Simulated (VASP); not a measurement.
# ZrV2 (Fd-3m) in VASP: notebook

The runs below take ZrV2 through single point, with PBEsol.

All numbers are computed with VASP 6.6.1; they aren't measurements. Logs are shortened: lines on timing, memory, paths and dates and some standing lists are left out, and cuts for length are marked.

## (1) The cell of the first run

The structure is cubic, space group Fd-3m (No. 227). The conventional cell has a = 7.430 Å, b = 7.430 Å, c = 7.430 Å, α = 90.00°, β = 90.00°, γ = 90.00°. Within 3.5 Å of V (site symmetry -3m) lie 6 V at 2.63 Å and 6 Zr at 3.08 Å. Within 4.1 Å of Zr (site symmetry -43m) lie 12 V at 3.08 Å and 4 Zr at 3.22 Å.

## (2) Single point, PBEsol, collinear spin, ferromagnetic start

Contents of INCAR:

```
ALGO = Normal
EDIFF = 1E-7
ENCUT = 520
GGA = PS
ISIF = 2
ISMEAR = -1
ISPIN = 2
LASPH = True
LCHARG = False
LMAXMIX = 4
LORBIT = 11
LREAL = False
LWAVE = False
MAGMOM = 0.9 0.9 0.9 0.9 0 0
NBANDS = 51
NELM = 150
NUPDOWN = 3.6
PREC = Accurate
SIGMA = 0.1
```

Contents of KPOINTS:

```
k-points
0
Gamma
  6 6 6
```

Contents of POSCAR:

```
ZrV2
1.0
    0.0000000000      3.7150000000      3.7150000000
    3.7150000000      0.0000000000      3.7150000000
    3.7150000000      3.7150000000      0.0000000000
V Zr
4 2
Direct
    0.1250000000      0.1250000000      0.1250000000
    0.6250000000      0.1250000000      0.1250000000
    0.1250000000      0.1250000000      0.6250000000
    0.1250000000      0.6250000000      0.1250000000
    0.5000000000      0.5000000000      0.5000000000
    0.7500000000      0.7500000000      0.7500000000
```

Potentials or basis: VASP PAW PBE potentials, release 64 (V_sv, Zr_sv).

Command:

```
> cat potpaw_PBE.64/V_sv/POTCAR potpaw_PBE.64/Zr_sv/POTCAR > POTCAR
> mpirun -np 1 vasp_std > vasp.out
```

OUTCAR:

```text
EDIFF = 1E-7
   ENCUT = 520
   GGA = PS
   ISIF = 2
   ISMEAR = -1
   ISPIN = 2
   LASPH = True
   LORBIT = 11
   LREAL = False
   NELM = 150
   NUPDOWN = 3.6
   PREC = Accurate

 ion  position               nearest neighbor table
   1  0.125  0.125  0.125-   2 2.63   3 2.63   4 2.63   3 2.63   4 2.63   2 2.63   6 3.08   5 3.08
                             6 3.08   5 3.08   6 3.08   5 3.08
   2  0.625  0.125  0.125-   1 2.63   3 2.63   4 2.63   1 2.63   3 2.63   4 2.63   5 3.08   6 3.08
                             5 3.08   5 3.08   6 3.08   6 3.08
   3  0.125  0.125  0.625-   1 2.63   1 2.63   2 2.63   4 2.63   4 2.63   2 2.63   6 3.08   5 3.08
                             6 3.08   5 3.08   6 3.08   5 3.08
   4  0.125  0.625  0.125-   1 2.63   3 2.63   1 2.63   2 2.63   3 2.63   2 2.63   5 3.08   6 3.08
                             5 3.08   6 3.08   6 3.08   5 3.08
   5  0.500  0.500  0.500-   1 3.08   3 3.08   4 3.08   1 3.08   2 3.08   3 3.08   1 3.08   2 3.08
                             4 3.08   2 3.08   3 3.08   4 3.08   6 3.22   6 3.22   6 3.22   6 3.22
   6  0.750  0.750  0.750-   2 3.08   3 3.08   4 3.08   1 3.08   2 3.08   4 3.08   1 3.08   2 3.08
                             3 3.08   1 3.08   3 3.08   4 3.08   5 3.22   5 3.22   5 3.22   5 3.22

  LATTYP: Found a face centered cubic cell.
 ALAT       =     7.4300000000

  Lattice vectors:

 A1 = (   0.0000000000,   3.7150000000,   3.7150000000)
 A2 = (   3.7150000000,   0.0000000000,   3.7150000000)
 A3 = (   3.7150000000,   3.7150000000,   0.0000000000)

Analysis of symmetry for initial positions (statically):
=====================================================================
 Subroutine PRICEL returns:
 Original cell was already a primitive cell.

 Routine SETGRP: Setting up the symmetry group for a
 face centered cubic supercell.

 Subroutine GETGRP returns: Found 48 space group operations
 (whereof 24 operations were pure point group operations)
 out of a pool of 48 trial point group operations.

The static configuration has the point symmetry T_d .
 The point group associated with its full space group is O_h .

Analysis of symmetry for dynamics (positions and initial velocities):
=====================================================================
 Subroutine PRICEL returns:
 Original cell was already a primitive cell.

 Routine SETGRP: Setting up the symmetry group for a
 face centered cubic supercell.

 Subroutine GETGRP returns: Found 48 space group operations
 (whereof 24 operations were pure point group operations)
 out of a pool of 48 trial point group operations.

The dynamic configuration has the point symmetry T_d .
 The point group associated with its full space group is O_h .

Analysis of structural, dynamic, and magnetic symmetry:
=====================================================================
 Subroutine PRICEL returns:
 Original cell was already a primitive cell.

 Routine SETGRP: Setting up the symmetry group for a
 face centered cubic supercell.

 Subroutine GETGRP returns: Found 48 space group operations
 (whereof 24 operations were pure point group operations)
 out of a pool of 48 trial point group operations.

The overall configuration has the point symmetry T_d .
 The point group associated with its full space group is O_h .

 Subroutine INISYM returns: Found 48 space group operations
 (whereof 24 operations are pure point group operations),
 and found     1 'primitive' translations

----------------------------------------------------------------------------------------

                                     Primitive cell

  volume of cell :     102.5431

  direct lattice vectors                    reciprocal lattice vectors
     0.000000000  3.715000000  3.715000000    -0.134589502  0.134589502  0.134589502
     3.715000000  0.000000000  3.715000000     0.134589502 -0.134589502  0.134589502
     3.715000000  3.715000000  0.000000000     0.134589502  0.134589502 -0.134589502

  length of vectors
     5.253803384  5.253803384  5.253803384     0.233115856  0.233115856  0.233115856

  position of ions in fractional coordinates (direct lattice)
     0.125000000  0.125000000  0.125000000
     0.625000000  0.125000000  0.125000000
     0.125000000  0.125000000  0.625000000
     0.125000000  0.625000000  0.125000000
     0.500000000  0.500000000  0.500000000
     0.750000000  0.750000000  0.750000000

  ion indices of the primitive-cell ions
   primitive index   ion index
                 1           1
                 2           2
                 3           3
                 4           4
                 5           5
                 6           6

----------------------------------------------------------------------------------------

 KPOINTS: k-points

Automatic generation of k-mesh.
 Grid dimensions read from file:
 generate k-points for:    6    6    6

 Generating k-lattice:

  Cartesian coordinates                     Fractional coordinates (reciprocal lattice)
    -0.022431584  0.022431584  0.022431584     0.166666667  0.000000000  0.000000000
     0.022431584 -0.022431584  0.022431584     0.000000000  0.166666667  0.000000000
     0.022431584  0.022431584 -0.022431584     0.000000000  0.000000000  0.166666667

  Length of vectors
     0.038852643  0.038852643  0.038852643

  Shift w.r.t. Gamma in fractional coordinates (k-lattice)
     0.000000000  0.000000000  0.000000000

 Subroutine IBZKPT returns following result:
 ===========================================

 Found     16 irreducible k-points:

 Following reciprocal coordinates:
            Coordinates               Weight
  0.000000  0.000000  0.000000      1.000000
  0.166667  0.000000  0.000000      8.000000
  0.333333  0.000000  0.000000      8.000000
  0.500000  0.000000  0.000000      4.000000
  0.166667  0.166667  0.000000      6.000000
  0.333333  0.166667  0.000000     24.000000
[... 8 lines left out ...]
 -0.333333  0.333333  0.166667     24.000000
 -0.333333  0.500000  0.166667     12.000000
   k-points           NKPTS =     16   k-points in BZ     NKDIM =     16   number of bands    NBANDS=     51
   number of dos      NEDOS =    301   number of ions     NIONS =      6
   total plane-waves  NPLWV =  64000
   dimension x,y,z NGX =    40 NGY =   40 NGZ =   40
   dimension x,y,z NGXF=    80 NGYF=   80 NGZF=   80
   ions per type =               4   2
   NGX,Y,Z   is equivalent  to a cutoff of  12.66, 12.66, 12.66 a.u.
   NGXF,Y,Z  is equivalent  to a cutoff of  25.31, 25.31, 25.31 a.u.
 SYSTEM =  unknown system
   PREC   = accura    normal or accurate (medium, high low for compatibility)
   ISTART =      0    job   : 0-new  1-cont  2-samecut
   ICHARG =      2    charge: 1-file 2-atom 10-const
   ISPIN  =      2    spin polarized calculation?
   LNONCOLLINEAR =      F non collinear calculations
   LSORBIT =      F    spin-orbit coupling
   LASPH  =      T    aspherical Exc in radial PAW
   ENCUT  =  520.0 eV  38.22 Ry    6.18 a.u.   9.77  9.77  9.77*2*pi/ulx,y,z
   NELM   =    150;   NELMIN=  2; NELMDL= -5     # of ELM steps
   EDIFF  = 0.1E-06   stopping-criterion for ELM
   LREAL  =      F    real-space projection
   EDIFFG = 0.1E-05   stopping-criterion for IOM
   NSW    =      0    number of steps for IOM
   IBRION =     -1    ionic relax: 0-MD 1-quasi-New 2-CG
   NFREE  =      0    steps in history (QN), initial steepest desc. (CG)
   ISIF   =      2    stress and relaxation
   ISYM   =      2    0-nonsym 1-usesym 2-fastsym
   POTIM  = 0.5000    time-step for ionic-motion
   TEBEG  =    0.0;   TEEND  =   0.0 temperature during run
   PSTRESS=    0.0 pullay stress
   NELECT =      76.0000    total number of electrons
   NUPDOWN=       3.6000    fix difference up-down
   EMIN   =  10.00;   EMAX   =-10.00  energy-range for DOS
   EFERMI =   0.00;   METHOD = LEGACY
   ISMEAR =    -1;   SIGMA  =   0.10  broadening in eV -4-tet -1-fermi 0-gaus
   EFERMI_NEDOS =   21; number of points for ismear=-14 and -15
   IALGO  =     38    algorithm
   IMIX   =      4    mixing-type and parameters
     AMIX     =   0.40;   BMIX     =  1.00
     AMIX_MAG =   1.60;   BMIX_MAG =  1.00
  volume/ion in A,a.u.               =      17.09       115.33
  Fermi-wavevector in a.u.,A,eV,Ry     =   1.481530  2.799686 29.863864  2.194932
  Thomas-Fermi vector in A             =   2.595429
   LORBIT       =     11    0 simple, 1 ext, 2 COOP (PROOUT), +10 PAW based schemes
   GGA     = PS    functional components
   LHFCALC =     F    Hartree Fock is set to
   AEXX    =    0.0000 exact exchange contribution
   IVDW    =     0    specifies the selected vdW correction
   LEPSILON=     F    determine dielectric tensor
   LRPA    =     F    only Hartree local field effects (RPA)
 spin polarized calculation
  energy-cutoff  :      520.00
  volume of cell :      102.54
 maximum number of plane-waves:      2788
   NGX = 19   NGY = 19   NGZ = 19

 number of electron      75.9999994 magnetization       3.5999999

 Free energy of the ion-electron system (eV)
  ---------------------------------------------------
  ext. energy  EPLUGINS =         0.00000000
  ---------------------------------------------------
  free energy    TOTEN  =       -56.27521884 eV

  energy without entropy =      -55.94760416  energy(sigma->0) =      -56.11141150

 E-fermi :   8.6634     XC(G=0): -12.1074

 val. band max:        8.9521525214   @ k =   0.5000   0.5000   0.0000
 cond. band min:       8.6663987595   @ k =   0.3333   0.3333   0.0000
 fundamental gap:     -0.2857537618
 Fermi energy:         8.9582339600

 spin component 1

 k-point     1 :       0.0000    0.0000    0.0000
  band No.  band energies     occupation
      1     -54.9238      1.00000
      2     -54.7740      1.00000
      3     -54.7740      1.00000
      4     -54.7740      1.00000
      5     -39.2444      1.00000
      6     -39.1533      1.00000
[... 42 lines left out ...]
     49      11.7406      0.00000
     50      11.7406      0.00000

 k-point     2 :       0.1667    0.0000    0.0000
  band No.  band energies     occupation
      1     -54.9165      1.00000
      2     -54.7815      1.00000
      3     -54.7740      1.00000
      4     -54.7740      1.00000
      5     -39.2402      1.00000
      6     -39.1579      1.00000
[... 734 lines left out ...]
 k-point    16 :      -0.3333    0.5000    0.1667
  band No.  band energies     occupation
      1     -54.8493      1.00000
      2     -54.8493      1.00000
      3     -54.7741      1.00000
      4     -54.7741      1.00000
      5     -39.1996      1.00000
      6     -39.1996      1.00000
[... 42 lines left out ...]
     49      11.3997      0.00000
     50      11.3997      0.00000
 Fermi energy:         8.6633975387

 spin component 2

 k-point     1 :       0.0000    0.0000    0.0000
  band No.  band energies     occupation
      1     -54.4458      1.00000
      2     -54.2964      1.00000
      3     -54.2964      1.00000
      4     -54.2964      1.00000
      5     -39.1482      1.00000
      6     -39.0582      1.00000
[... 42 lines left out ...]
     49      12.0787      0.00000
     50      12.0787      0.00000

 k-point     2 :       0.1667    0.0000    0.0000
  band No.  band energies     occupation
      1     -54.4385      1.00000
      2     -54.3039      1.00000
      3     -54.2964      1.00000
      4     -54.2964      1.00000
      5     -39.1440      1.00000
      6     -39.0627      1.00000
[... 734 lines left out ...]
 k-point    16 :      -0.3333    0.5000    0.1667
  band No.  band energies     occupation
      1     -54.3716      1.00000
      2     -54.3716      1.00000
      3     -54.2965      1.00000
      4     -54.2965      1.00000
      5     -39.1039      1.00000
      6     -39.1039      1.00000
[... 42 lines left out ...]
     49      11.7752      0.00000
     50      11.7752      0.00000
 [bands above 50 left out]

------------------------ aborting loop because EDIFF is reached ----------------------------------------

  FORCE on cell =-STRESS in cart. coord.  units (eV):
  Direction    XX          YY          ZZ          XY          YZ          ZX
  --------------------------------------------------------------------------------------
  -------------------------------------------------------------------------------------
  Total       -4.4253417     -4.4253417     -4.4253417      0.0000000      0.0000000     -0.0000000
  in kB      -69.1434332    -69.1434332    -69.1434332      0.0000000      0.0000000     -0.0000000
  external PRESSURE =     -69.1434332 kB  Pullay stress =       0.0000000 kB

 VOLUME and BASIS-vectors are now :
 -----------------------------------------------------------------------------
  energy-cutoff  :      520.00
  volume of cell :      102.54
      direct lattice vectors                 reciprocal lattice vectors
     0.000000000  3.715000000  3.715000000    -0.134589502  0.134589502  0.134589502
     3.715000000  0.000000000  3.715000000     0.134589502 -0.134589502  0.134589502
     3.715000000  3.715000000  0.000000000     0.134589502  0.134589502 -0.134589502

 POSITION                                       TOTAL-FORCE (eV/Angst)
 -----------------------------------------------------------------------------------
      0.92875      0.92875      0.92875         0.000000      0.000000     -0.000000
      0.92875      2.78625      2.78625         0.000000      0.000000     -0.000000
      2.78625      2.78625      0.92875         0.000000      0.000000     -0.000000
      2.78625      0.92875      2.78625         0.000000      0.000000     -0.000000
      3.71500      3.71500      3.71500        -0.000000     -0.000000     -0.000000
      5.57250      5.57250      5.57250         0.000000      0.000000      0.000000
 -----------------------------------------------------------------------------------
    total drift:                                0.000000     -0.000000      0.000000

  FREE ENERGIE OF THE ION-ELECTRON SYSTEM (eV)
  ---------------------------------------------------
  free  energy   TOTEN  =       -56.2752188364 eV

  energy  without entropy=      -55.9476041614  energy(sigma->0) =      -56.11141150

 total charge

# of ion       s       p       d       tot
------------------------------------------
    1        2.348   6.189   3.045  11.581
    2        2.348   6.189   3.045  11.581
    3        2.348   6.189   3.045  11.581
    4        2.348   6.189   3.045  11.581
    5        2.219   5.979   1.599   9.796
    6        2.219   5.979   1.599   9.796
--------------------------------------------------
tot         13.828  36.712  15.377  65.918

 magnetization (x)

# of ion       s       p       d       tot
------------------------------------------
    1        0.010   0.057   0.487   0.554
    2        0.010   0.057   0.487   0.554
    3        0.010   0.057   0.487   0.554
    4        0.010   0.057   0.487   0.554
    5        0.000   0.032   0.119   0.151
    6        0.000   0.032   0.119   0.151
--------------------------------------------------
tot          0.041   0.291   2.186   2.518
```

Wall time 3.4 min (1 thread of Intel Xeon Platinum 8259CL at 2.50GHz (Skylake/Cascade Lake), shared host); peak memory 0.35 GiB.

Results:

| Item | Value |
| --- | --- |
| Free energy | -56.2752 eV |
| Pressure | -6.9 GPa |
| Net moment | 3.60 μB per cell |
| Site moments | V +0.55; Zr +0.15 μB |
| Valence electrons inside the program's atomic spheres | V 11.58; Zr 9.80 |

Caveat: the cell stands under tension; the PAW data sets were made with another functional, which shifts forces and pressure a little; the total moment is fixed, so each spin has its own Fermi level and the state may be an excited one.

(Continued in part 2 of 2.)
